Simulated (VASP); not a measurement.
# Gap, carriers and strain in TlBr, part 2 of 7

Aim: the gap of TlBr, the masses at its band edges and their response to strain. The start is a cell from a database of measured crystal structures.

VASP 6.6.1, plane waves and PAW; the level of theory is named at each step.

So far, least gap on mesh and path (eV): step 3 (bands on a dense mesh) 1.86.

## (4) Effective masses

Level of this step: PBE; plane waves and PAW (Tl_d, Br) (VASP).

Masses follow from the curvature at each edge; two step lengths test the parabola and the numerical noise.

File INCAR:

```
SYSTEM = TlBr
PREC = Accurate
ENCUT = 400
EDIFF = 1E-08
NELM = 100
ISMEAR = 0
SIGMA = 0.02
LREAL = .FALSE.
ALGO = Normal
GGA = PE
NBANDS = 16
LORBIT = 11
LWAVE = .FALSE.
LCHARG = .FALSE.
KPAR = 4
```

File POSCAR:

```
TlBr
1.0
    3.9800000000      0.0000000000      0.0000000000
    0.0000000000      3.9800000000      0.0000000000
    0.0000000000      0.0000000000      3.9800000000
Tl Br
1 1
Direct
    0.0000000000      0.0000000000      0.0000000000
    0.5000000000      0.5000000000      0.5000000000
```

File KPOINTS:

```
Automatic mesh
0
Gamma
8 8 8
0 0 0
```

File KPOINTS_OPT:

```
points round the band edges
26
Reciprocal
  0.5000000000   0.0000000000   0.0000000000 1
  0.5000000000   0.0000000000   0.0000000000 1
  0.4949325066   0.0000000000   0.0000000000 1
  0.5050674934   0.0000000000   0.0000000000 1
  0.5000000000  -0.0050674934   0.0000000000 1
  0.5000000000   0.0050674934   0.0000000000 1
  0.5000000000   0.0000000000  -0.0050674934 1
  0.5000000000   0.0000000000   0.0050674934 1
  0.4809968998   0.0000000000   0.0000000000 1
  0.5190031002   0.0000000000   0.0000000000 1
  0.5000000000  -0.0190031002   0.0000000000 1
  0.5000000000   0.0190031002   0.0000000000 1
  0.5000000000   0.0000000000  -0.0190031002 1
  0.5000000000   0.0000000000   0.0190031002 1
  0.4949325066   0.0000000000   0.0000000000 1
  0.5050674934   0.0000000000   0.0000000000 1
  0.5000000000  -0.0050674934   0.0000000000 1
  0.5000000000   0.0050674934   0.0000000000 1
  0.5000000000   0.0000000000  -0.0050674934 1
  0.5000000000   0.0000000000   0.0050674934 1
  0.4809968998   0.0000000000   0.0000000000 1
  0.5190031002   0.0000000000   0.0000000000 1
  0.5000000000  -0.0190031002   0.0000000000 1
  0.5000000000   0.0190031002   0.0000000000 1
  0.5000000000   0.0000000000  -0.0190031002 1
  0.5000000000   0.0000000000   0.0190031002 1
```

Potentials, in the order of the species: Tl_d and Br (PBE family, release 64).

On the command line:

```sh
mpirun -np 4 vasp_std
```

The program printed:

```text
[... set-up lines as in an earlier step ...]
 entering main loop
       N       E                     dE             d eps       ncg     rms          rms(c)
[... 11 cycles as in an earlier step ...]
DAV:  12    -0.553254952246E+01   -0.37706E-06   -0.30833E-06  1336   0.883E-03    0.245E-03
DAV:  13    -0.553254955520E+01   -0.32742E-07   -0.20316E-07  1320   0.263E-03    0.903E-04
DAV:  14    -0.553254958768E+01   -0.32481E-07   -0.29458E-08  1360   0.967E-04    0.200E-04
DAV:  15    -0.553254960078E+01   -0.13096E-07   -0.10818E-09   720   0.167E-04    0.120E-04
DAV:  16    -0.553254960500E+01   -0.42226E-08   -0.18037E-10   688   0.859E-05
   1 F= -.55325496E+01 E0= -.55325496E+01  d E =-.195077E-26
 Start KPOINTS_OPT (optional k-point list driver)
k-point batch [1-26\26]
       N       E                     dE             ncg
DAV:   1     0.245906206987E+03   -0.11104E+05      888
DAV:   2    -0.200486152483E+04   -0.22508E+04     1008
DAV:   3    -0.207739977723E+04   -0.72538E+02     1136
DAV:   4    -0.207769940016E+04   -0.29962E+00     1128
DAV:   5    -0.207770256083E+04   -0.31607E-02     1184
DAV:   6    -0.207770262816E+04   -0.67321E-04     1152
DAV:   7    -0.207770262991E+04   -0.17537E-05     1216
DAV:   8    -0.207770262996E+04   -0.47996E-07     1208
DAV:   9    -0.207770262996E+04   -0.22283E-08     1040
```

Elapsed: 20 s, on 4 MPI ranks of AMD EPYC 7R43, shared host; peak memory 0.59 GiB; 77 s of CPU time.

Parts of OUTCAR (step 4):

```text
The static configuration has the point symmetry O_h .

 Found     35 irreducible k-points:

   NELECT =      20.0000    total number of electrons

 E-fermi :   2.5261

 k-point     1 :       0.0000    0.0000    0.0000
  band No.  band energies     occupation
    ...
      6      -7.5446      2.00000
      7      -2.2663      2.00000
      8       1.0795      2.00000
      9       1.0795      2.00000
     10       1.0795      2.00000
     11       9.3976      0.00000
     12       9.3976      0.00000
     13       9.6120      0.00000
     14       9.6120      0.00000
     15       9.6120      0.00000
    ...

 k-point     2 :       0.1250    0.0000    0.0000
  band No.  band energies     occupation
    ...
      6      -7.5438      2.00000
      7      -2.4012      2.00000
      8       1.1461      2.00000
      9       1.1461      2.00000
     10       1.1654      2.00000
     11       8.1474      0.00000
     12       9.3933      0.00000
     13       9.3933      0.00000
     14       9.4945      0.00000
     15      10.4815      0.00000
    ...

  Total        0.4525500      0.4525500      0.4525500      0.0000000      0.0000000     -0.0000000
  in kB       11.5007960     11.5007960     11.5007960      0.0000000      0.0000000     -0.0000000
  external PRESSURE =      11.5007960 kB  Pullay stress =       0.0000000 kB

  FREE ENERGIE OF THE ION-ELECTRON SYSTEM (eV)
  ---------------------------------------------------
  free  energy   TOTEN  =        -5.5325496050 eV

  energy  without entropy=       -5.5325496050  energy(sigma->0) =       -5.53254960

 total charge
# of ion       s       p       d       tot
------------------------------------------
    1        1.311   0.131   9.666  11.107
    2        1.615   3.228   0.007   4.850
--------------------------------------------------
tot          2.925   3.359   9.673  15.957

[... 9 parts as in an earlier step ...]

[... 5 further parts left out ...]
```

Numbers from this step:

- SCF cycles: 16
- bands: 16
- irreducible k-points: 35
- Fermi energy: 2.526 eV
- pressure: 1.150 GPa

Central differences; holes have negative curvature. Effective masses along the Cartesian axes:

```csv
edge,band from the gap,direction,step (Å⁻¹),mass (electron masses)
VBM,-1,x,0.008,-0.2569
VBM,-1,y,0.008,-0.4736
VBM,-1,z,0.008,-0.4736
VBM,-1,x,0.03,-0.2598
VBM,-1,y,0.03,-0.4739
VBM,-1,z,0.03,-0.4739
CBM,1,x,0.008,0.1614
CBM,1,y,0.008,0.2258
CBM,1,z,0.008,0.2258
CBM,1,x,0.03,0.1626
CBM,1,y,0.03,0.2271
CBM,1,z,0.03,0.2271
```

The run ends at a pressure of 1.15 GPa.

## (5) Bands with spin-orbit coupling

This step: PBE, spin-orbit coupling; plane waves and PAW (Tl_d, Br) (VASP 6.6.1).

Spin-orbit coupling can split and shift the band edges, more so for heavy elements, so the bands are solved again with spinors.

File INCAR:

```
SYSTEM = TlBr
PREC = Accurate
ENCUT = 400
EDIFF = 1E-06
NELM = 100
ISMEAR = 0
SIGMA = 0.02
LREAL = .FALSE.
ALGO = Normal
GGA = PE
LNONCOLLINEAR = .TRUE.
MAGMOM = 0 0 0 0 0 0
NBANDS = 32
GGA_COMPAT = .FALSE.
LASPH = .TRUE.
LSORBIT = .TRUE.
LORBIT = 11
LWAVE = .FALSE.
LCHARG = .FALSE.
KPAR = 4
ISIF = 2
```

POSCAR is that of step 4.

KPOINTS is that of step 4.

File KPOINTS_OPT:

```
Line mode
16
Line-mode
Reciprocal
  0.00000000   0.00000000   0.00000000 GAMMA
  0.00000000   0.50000000   0.00000000 X

  0.00000000   0.50000000   0.00000000 X
  0.50000000   0.50000000   0.00000000 M

  0.50000000   0.50000000   0.00000000 M
  0.00000000   0.00000000   0.00000000 GAMMA

  0.00000000   0.00000000   0.00000000 GAMMA
  0.50000000   0.50000000   0.50000000 R

  0.50000000   0.50000000   0.50000000 R
  0.00000000   0.50000000   0.00000000 X

  0.50000000   0.50000000   0.00000000 M
  0.50000000   0.50000000   0.50000000 R
```

On the command line:

```sh
mpirun -np 4 vasp_ncl
```

The program printed:

```text
[... set-up lines as in an earlier step ...]
 entering main loop
       N       E                     dE             d eps       ncg     rms          rms(c)
DAV:   1     0.954738679735E+02    0.95474E+02   -0.82952E+03  2352   0.889E+02
DAV:   2    -0.120567708214E+01   -0.96680E+02   -0.92825E+02  2656   0.220E+02
DAV:   3    -0.596603164917E+01   -0.47604E+01   -0.47373E+01  2680   0.420E+01
DAV:   4    -0.600058971705E+01   -0.34558E-01   -0.34554E-01  2472   0.426E+00
DAV:   5    -0.600098563720E+01   -0.39592E-03   -0.39591E-03  2632   0.458E-01    0.318E+00
DAV:   6    -0.576737073834E+01    0.23361E+00   -0.27866E-01  2472   0.321E+00    0.196E+00
DAV:   7    -0.574660188151E+01    0.20769E-01   -0.12031E-01  2408   0.166E+00    0.110E+00
DAV:   8    -0.574681361757E+01   -0.21174E-03   -0.10068E-02  2544   0.554E-01    0.597E-01
DAV:   9    -0.574726520768E+01   -0.45159E-03   -0.26111E-03  2448   0.400E-01    0.124E-01
DAV:  10    -0.574718150597E+01    0.83702E-04   -0.54542E-04  2472   0.152E-01    0.421E-02
DAV:  11    -0.574724795650E+01   -0.66451E-04   -0.13082E-04  2400   0.665E-02    0.915E-03
DAV:  12    -0.574724996876E+01   -0.20123E-05   -0.68845E-06  2680   0.167E-02    0.554E-03
DAV:  13    -0.574725016846E+01   -0.19970E-06   -0.14346E-06  2120   0.810E-03
   1 F= -.57472502E+01 E0= -.57472502E+01  d E =-.531830E-16  mag=     0.0000     0.0000     0.0000
 Start KPOINTS_OPT (optional k-point list driver)
k-point batch [1-35\96]
       N       E                     dE             ncg
DAV:   1     0.225325110583E+03   -0.11225E+05     2328
DAV:   2    -0.321362397993E+04   -0.34389E+04     2744
DAV:   3    -0.338184202421E+04   -0.16822E+03     2624
DAV:   4    -0.338311649799E+04   -0.12745E+01     2656
DAV:   5    -0.338313208492E+04   -0.15587E-01     2640
DAV:   6    -0.338313246178E+04   -0.37686E-03     2696
DAV:   7    -0.338313247349E+04   -0.11710E-04     2632
DAV:   8    -0.338313247383E+04   -0.33868E-06     1856
[...]
k-point batch [71-96\96]
       N       E                     dE             ncg
DAV:   1     0.582721848642E+04   -0.14374E+05     1704
DAV:   2     0.333811113980E+04   -0.24891E+04     1888
DAV:   3     0.322187268830E+04   -0.11624E+03     1984
DAV:   4     0.322103270530E+04   -0.83998E+00     1880
DAV:   5     0.322102296960E+04   -0.97357E-02     1920
DAV:   6     0.322102273872E+04   -0.23088E-03     1880
DAV:   7     0.322102273179E+04   -0.69277E-05     1936
DAV:   8     0.322102273160E+04   -0.18673E-06     1256
```

Elapsed: 96 s, on 4 MPI ranks; peak memory 1.2 GiB; 6.3 min of CPU time.

From OUTCAR (step 5):

```text
   k-points           NKPTS =     35   k-points in BZ     NKDIM =     35   number of bands    NBANDS=     32

   NELECT =      20.0000    total number of electrons

 E-fermi :   2.5114

 k-point     1 :       0.0000    0.0000    0.0000
  band No.  band energies     occupation
    ...
     16       0.6900      1.00000
     17       1.2294      1.00000
     18       1.2294      1.00000
     19       1.2294      1.00000
     20       1.2294      1.00000
     21       8.2224      0.00000
     22       8.2224      0.00000
     23       9.3966      0.00000
     24       9.3966      0.00000
     25       9.3966      0.00000
    ...

  Total        0.3995134      0.3995134      0.3995134      0.0000000     -0.0000000     -0.0000000
  in kB       10.1529622     10.1529622     10.1529622      0.0000000     -0.0000000     -0.0000000
  external PRESSURE =      10.1529622 kB  Pullay stress =       0.0000000 kB

  FREE ENERGIE OF THE ION-ELECTRON SYSTEM (eV)
  ---------------------------------------------------
  free  energy   TOTEN  =        -5.7472501685 eV

  energy  without entropy=       -5.7472501685  energy(sigma->0) =       -5.74725017

 Spin-Orbit-Coupling matrix elements
 Ion:    1  E_soc:     -0.3758439
 Ion:    2  E_soc:     -0.0602390

 magnetization (x)
# of ion       s       p       d       tot
------------------------------------------
    1        0.000  -0.000  -0.000   0.000
    2       -0.000   0.000  -0.000  -0.000
--------------------------------------------------
tot          0.000  -0.000  -0.000   0.000

 magnetization (y)
# of ion       s       p       d       tot
------------------------------------------
    1        0.000   0.000   0.000   0.000
    2       -0.000   0.000   0.000   0.000
--------------------------------------------------
tot          0.000   0.000   0.000   0.000

 magnetization (z)
# of ion       s       p       d       tot
------------------------------------------
    1        0.000   0.000  -0.000   0.000
    2       -0.000   0.000   0.000   0.000
--------------------------------------------------
tot         -0.000   0.000   0.000   0.000

[... 8 parts as in an earlier step ...]

[... 9 further parts left out ...]
```

LASPH is switched on together with spin-orbit coupling, so the change from the scalar run holds both. VASP adds spin-orbit coupling inside the spheres on scalar-relativistic partial waves, which describe the 6p1/2 states imperfectly, so such gaps can be off by a tenth of an eV or more.

This step gave:

| Property | Result |
| --- | --- |
| SCF cycles | 13 |
| bands | 32 |
| free energy (TOTEN) | -5.747 eV |
| Fermi energy | 2.511 eV |
| pressure | 1.015 GPa |
| least gap on mesh and path | 1.351 eV |
| least direct gap on mesh and path | 1.701 eV |
| conduction bottom at k | 0.5, 0.5, 0.5 |

The spin moment in the PAW sphere vanishes on all atoms.

On-site spin-orbit energy by atom:

```csv
atom,on-site spin-orbit energy (eV)
Tl1,-0.376
Br2,-0.060
```

The electronic bands at the labelled points (eV, zero at the valence-band top; v1 is the highest filled band, c1 the lowest empty one):

```csv
point,v4,v3,v2,v1,c1,c2,c3,c4
Γ,-1.18,-1.18,-1.18,-1.18,5.82,5.82,6.99,6.99
0.47 of the way,-0.97,-0.97,-0.90,-0.90,4.01,4.01,6.07,6.07
X,-0.68,-0.68,0.00,0.00,1.70,1.70,5.23,5.23
0.47 of the way,-1.09,-1.09,-0.75,-0.75,3.07,3.07,4.99,4.99
M,-2.95,-2.95,-0.76,-0.76,4.30,4.30,5.12,5.12
0.53 of the way,-1.01,-1.01,-0.35,-0.35,3.49,3.49,5.37,5.37
Γ,-1.18,-1.18,-1.18,-1.18,5.82,5.82,6.99,6.99
0.53 of the way,-1.78,-1.78,-0.77,-0.77,3.53,3.53,4.56,4.56
R,-1.84,-1.84,-1.84,-1.84,1.35,1.35,2.44,2.44
0.47 of the way,-1.61,-1.61,-1.42,-1.42,2.89,2.89,3.79,3.79
X,-0.68,-0.68,0.00,0.00,1.70,1.70,5.23,5.23
jump to M,-2.95,-2.95,-0.76,-0.76,4.30,4.30,5.12,5.12
0.47 of the way,-2.54,-2.54,-1.35,-1.35,2.95,2.95,3.80,3.80
R,-1.84,-1.84,-1.84,-1.84,1.35,1.35,2.44,2.44
```

Of the projections kept (Tl, Br), the largest for each band there; the rest of the weight can lie on other orbitals:

```csv
point,v4,v3,v2,v1,c1,c2,c3,c4
Γ,Br 0.96,Br 0.96,Br 0.96,Br 0.96,Tl 0.80,Tl 0.80,Br 0.55,Br 0.55
X,Br 0.98,Br 0.98,Br 0.64,Br 0.64,Tl 0.79,Tl 0.79,Tl 0.91,Tl 0.91
M,Br 0.86,Br 0.86,Br 1.00,Br 1.00,Tl 0.58,Tl 0.58,Tl 0.56,Tl 0.56
Γ,Br 0.96,Br 0.96,Br 0.96,Br 0.96,Tl 0.80,Tl 0.80,Br 0.55,Br 0.55
R,Br 0.95,Br 0.95,Br 0.95,Br 0.95,Tl 0.94,Tl 0.94,Tl 0.90,Tl 0.91
X,Br 0.98,Br 0.98,Br 0.64,Br 0.64,Tl 0.79,Tl 0.79,Tl 0.91,Tl 0.91
```

## (6) Effective masses with spin-orbit coupling

The masses are taken again with the coupling, at the edges of the step before.

Changes to INCAR since step 5:

```diff
@@ -3,3 +3,3 @@
 ENCUT = 400
-EDIFF = 1E-06
+EDIFF = 1E-08
 NELM = 100
@@ -20,2 +20 @@
 KPAR = 4
-ISIF = 2
```

POSCAR is that of step 5.

KPOINTS is that of step 5.

File KPOINTS_OPT:

```
points round the band edges
26
Reciprocal
  0.5000000000   0.0000000000   0.0000000000 1
  0.5000000000   0.5000000000   0.5000000000 1
  0.4949325066   0.0000000000   0.0000000000 1
  0.5050674934   0.0000000000   0.0000000000 1
  0.5000000000  -0.0050674934   0.0000000000 1
  0.5000000000   0.0050674934   0.0000000000 1
  0.5000000000   0.0000000000  -0.0050674934 1
  0.5000000000   0.0000000000   0.0050674934 1
  0.4809968998   0.0000000000   0.0000000000 1
  0.5190031002   0.0000000000   0.0000000000 1
  0.5000000000  -0.0190031002   0.0000000000 1
  0.5000000000   0.0190031002   0.0000000000 1
  0.5000000000   0.0000000000  -0.0190031002 1
  0.5000000000   0.0000000000   0.0190031002 1
  0.4949325066   0.5000000000   0.5000000000 1
  0.5050674934   0.5000000000   0.5000000000 1
  0.5000000000   0.4949325066   0.5000000000 1
  0.5000000000   0.5050674934   0.5000000000 1
  0.5000000000   0.5000000000   0.4949325066 1
  0.5000000000   0.5000000000   0.5050674934 1
  0.4809968998   0.5000000000   0.5000000000 1
  0.5190031002   0.5000000000   0.5000000000 1
  0.5000000000   0.4809968998   0.5000000000 1
  0.5000000000   0.5190031002   0.5000000000 1
  0.5000000000   0.5000000000   0.4809968998 1
  0.5000000000   0.5000000000   0.5190031002 1
```

On the command line:

```sh
mpirun -np 4 vasp_ncl
```

The program printed:

```text
[... set-up lines as in an earlier step ...]
 entering main loop
       N       E                     dE             d eps       ncg     rms          rms(c)
[... 12 cycles as in an earlier step ...]
DAV:  13    -0.574725016944E+01   -0.20068E-06   -0.14444E-06  2432   0.810E-03    0.224E-03
DAV:  14    -0.574725000131E+01    0.16813E-06   -0.16329E-07  2600   0.263E-03    0.150E-03
DAV:  15    -0.574724993552E+01    0.65792E-07   -0.11201E-07  2472   0.175E-03    0.345E-04
DAV:  16    -0.574724993776E+01   -0.22458E-08   -0.10226E-08  2256   0.640E-04
   1 F= -.57472499E+01 E0= -.57472499E+01  d E =-.545878E-16  mag=    -0.0000    -0.0000    -0.0000
 Start KPOINTS_OPT (optional k-point list driver)
k-point batch [1-26\26]
       N       E                     dE             ncg
DAV:   1     0.189679560160E+03   -0.13518E+05     1736
DAV:   2    -0.229129991917E+04   -0.24810E+04     1864
DAV:   3    -0.240390756858E+04   -0.11261E+03     2048
DAV:   4    -0.240473462048E+04   -0.82705E+00     1968
DAV:   5    -0.240474372610E+04   -0.91056E-02     1968
DAV:   6    -0.240474393279E+04   -0.20669E-03     1968
DAV:   7    -0.240474393879E+04   -0.59917E-05     1976
DAV:   8    -0.240474393898E+04   -0.18934E-06     1960
DAV:   9    -0.240474393898E+04   -0.53033E-08     1520
```

Elapsed: 79 s, on 4 MPI ranks; peak memory 1.1 GiB.

OUTCAR, selected parts (step 6):

```text
   NELECT =      20.0000    total number of electrons

 E-fermi :   2.5110

 k-point     1 :       0.0000    0.0000    0.0000
  band No.  band energies     occupation
    ...
     16       0.6895      1.00000
     17       1.2289      1.00000
     18       1.2289      1.00000
     19       1.2289      1.00000
     20       1.2289      1.00000
     21       8.2225      0.00000
     22       8.2225      0.00000
     23       9.3965      0.00000
     24       9.3965      0.00000
     25       9.3965      0.00000
    ...

  Total        0.4006054      0.4006054      0.4006054      0.0000000      0.0000000      0.0000000
  in kB       10.1807127     10.1807127     10.1807127      0.0000000      0.0000000      0.0000000
  external PRESSURE =      10.1807127 kB  Pullay stress =       0.0000000 kB

  FREE ENERGIE OF THE ION-ELECTRON SYSTEM (eV)
  ---------------------------------------------------
  free  energy   TOTEN  =        -5.7472499378 eV

  energy  without entropy=       -5.7472499378  energy(sigma->0) =       -5.74724994

 Spin-Orbit-Coupling matrix elements
 Ion:    1  E_soc:     -0.3758177
 Ion:    2  E_soc:     -0.0602366

 magnetization (x)
# of ion       s       p       d       tot
------------------------------------------
    1       -0.000  -0.000   0.000  -0.000
    2        0.000  -0.000  -0.000  -0.000
--------------------------------------------------
tot         -0.000  -0.000  -0.000  -0.000

 magnetization (y)
# of ion       s       p       d       tot
------------------------------------------
    1       -0.000  -0.000   0.000  -0.000
    2        0.000  -0.000  -0.000  -0.000
--------------------------------------------------
tot         -0.000  -0.000  -0.000  -0.000

 magnetization (z)
# of ion       s       p       d       tot
------------------------------------------
    1        0.000  -0.000   0.000   0.000
    2       -0.000  -0.000   0.000  -0.000
--------------------------------------------------
tot          0.000  -0.000   0.000  -0.000

[... 9 parts as in an earlier step ...]

[... 9 further parts left out ...]
```

This step gave:

* SCF cycles: 16
* pressure: 1.018 GPa

The spin moment in the PAW sphere vanishes on all atoms.

On-site spin-orbit energy by atom:

```csv
atom,on-site spin-orbit energy (eV)
Tl1,-0.376
Br2,-0.060
```

Central differences; holes have negative curvature. Effective masses along the Cartesian axes:

```csv
edge,band from the gap,direction,step (Å⁻¹),mass (electron masses)
VBM,-1,x,0.008,-0.257
VBM,-2,x,0.008,-0.257
VBM,-1,y,0.008,-0.4397
VBM,-2,y,0.008,-0.4397
VBM,-1,z,0.008,-0.4397
VBM,-2,z,0.008,-0.4397
VBM,-1,x,0.03,-0.2602
VBM,-2,x,0.03,-0.2602
VBM,-1,y,0.03,-0.441
VBM,-2,y,0.03,-0.441
VBM,-1,z,0.03,-0.441
VBM,-2,z,0.03,-0.441
CBM,1,x,0.008,0.3007
CBM,2,x,0.008,0.3007
CBM,1,y,0.008,0.3007
CBM,2,y,0.008,0.3007
CBM,1,z,0.008,0.3007
CBM,2,z,0.008,0.3007
CBM,1,x,0.03,0.3015
CBM,2,x,0.03,0.3015
CBM,1,y,0.03,0.3015
CBM,2,y,0.03,0.3015
CBM,1,z,0.03,0.3015
CBM,2,z,0.03,0.3015
```

(Continued in part 3 of 7.)

[Lines on the potential files, build, host, timing and source positions are cut from VASP's logs without a mark.]

[Logs are printed without paths, hosts, clocks, repeated set-up lines and the standing remarks that a program may print on its own settings, such as how far it seeks lower states.]

[Hosts, paths, dates, database ids (printed as entryN), source tags and the programs' standing remarks are cut or masked in the printed files.]

[In band tables of VASP the shares of atoms and orbitals are scaled to a sum of 1 inside the atoms' spheres.]
